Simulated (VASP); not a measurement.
Set up this calculation in VASP 6.6.1, as the native input.

```yaml
Task: single point
Functional: r2SCAN
Potentials_or_basis: VASP PAW PBE potentials, release 64 (K_sv, Mn_pv, F)
Cutoff: 520 eV
k_mesh: 5 × 5 × 5
Occupations: gaussian, width 0.05 eV
Spin: collinear spin, twin_end start
Starting_moments: "[-0.0, 4.25, 0.06, 0.06, 0.06] μB"
Hubbard_terms: Mn d U = 2.5 eV
Dipole_correction: no
Further_INCAR_settings: ALGO = Normal; EDIFF = 1e-06; NBANDS = 34
```

KMnF3:

```
K Mn F
1.0
     4.18690    0.00000    0.00000
     0.00000    4.18690    0.00000
     0.00000    0.00000    4.18690
K Mn F
1 1 3
Direct
  0.50000 0.50000 0.50000
  0.00000 0.00000 0.00000
  0.50000 0.00000 0.00000
  0.00000 0.50000 0.00000
  0.00000 0.00000 0.50000
```

These files were run (other wordings do the same):

POSCAR

```
KMnF3
1.0
    4.1868998500      0.0000000000      0.0000000000
    0.0000000000      4.1868998500      0.0000000000
    0.0000000000      0.0000000000      4.1868998500
K Mn F
1 1 3
Direct
    0.5000000000      0.5000000000      0.5000000000
    0.0000000000      0.0000000000      0.0000000000
    0.5000000000      0.0000000000      0.0000000000
    0.0000000000      0.5000000000      0.0000000000
    0.0000000000      0.0000000000      0.5000000000
```

INCAR.step1

```
SYSTEM = KMnF3
PREC = Accurate
ENCUT = 520
ISMEAR = 0
SIGMA = 0.05
LREAL = .False.
LASPH = .True.
NELM = 150
ISPIN = 2
MAGMOM = 0 4.25 0.06 0.06 0.06
LMAXMIX = 4
LDAU = .True.
LDAUTYPE = 2
LDAUL = -1 2 -1
LDAUU = 0 2.5 0
LDAUJ = 0 0 0
NBANDS = 34
GGA = PE
ALGO = Normal
EDIFF = 1E-4
LWAVE = .True.
LCHARG = .False.
```

INCAR.step2

```
SYSTEM = KMnF3
PREC = Accurate
ENCUT = 520
EDIFF = 1E-6
ISMEAR = 0
SIGMA = 0.05
LREAL = .False.
LASPH = .True.
NELM = 150
ALGO = Normal
ISIF = 2
LWAVE = .False.
LCHARG = .False.
ISPIN = 2
MAGMOM = 0 4.25 0.06 0.06 0.06
LORBIT = 11
LMAXMIX = 4
LDAU = .True.
LDAUTYPE = 2
LDAUL = -1 2 -1
LDAUU = 0 2.5 0
LDAUJ = 0 0 0
LDAUPRINT = 1
METAGGA = R2SCAN
LMIXTAU = .True.
NBANDS = 34
ISTART = 1
```

KPOINTS

```
Automatic mesh
0
Gamma
  5 5 5
  0 0 0
```

Potentials or basis: VASP PAW PBE potentials, release 64 (K_sv, Mn_pv, F).

Run with:

```console
$ cat potpaw_PBE.64/K_sv/POTCAR potpaw_PBE.64/Mn_pv/POTCAR potpaw_PBE.64/F/POTCAR > POTCAR
$ cp INCAR.step1 INCAR
$ mpirun -np 1 vasp_std > vasp.out
$ cp INCAR.step2 INCAR
$ mpirun -np 1 vasp_std > vasp.out
```

Results of the run:

```json
{
  "Pressure": "0.5 GPa",
  "Band gap on the k mesh": "3.09 eV, indirect (least direct gap 5.36 eV)",
  "Net moment": "5.00 μB per cell",
  "Site moments": "K -0.00; Mn +4.68; F +0.05 μB",
  "Valence electrons inside the program's atomic spheres": "K 7.65; Mn 11.30; F 6.13"
}
```

Caveat: the PAW data sets were made with another functional, which shifts forces and pressure a little; an odd mesh through Γ misses points on the zone boundary, where band edges often lie; a cell with one magnetic atom can't hold antiferromagnetic order, which such compounds often take.

It took 58 s on 1 thread of Intel(R) Xeon(R) 6975P-C (Granite Rapids), on a shared host, peak memory 0.23 GiB.
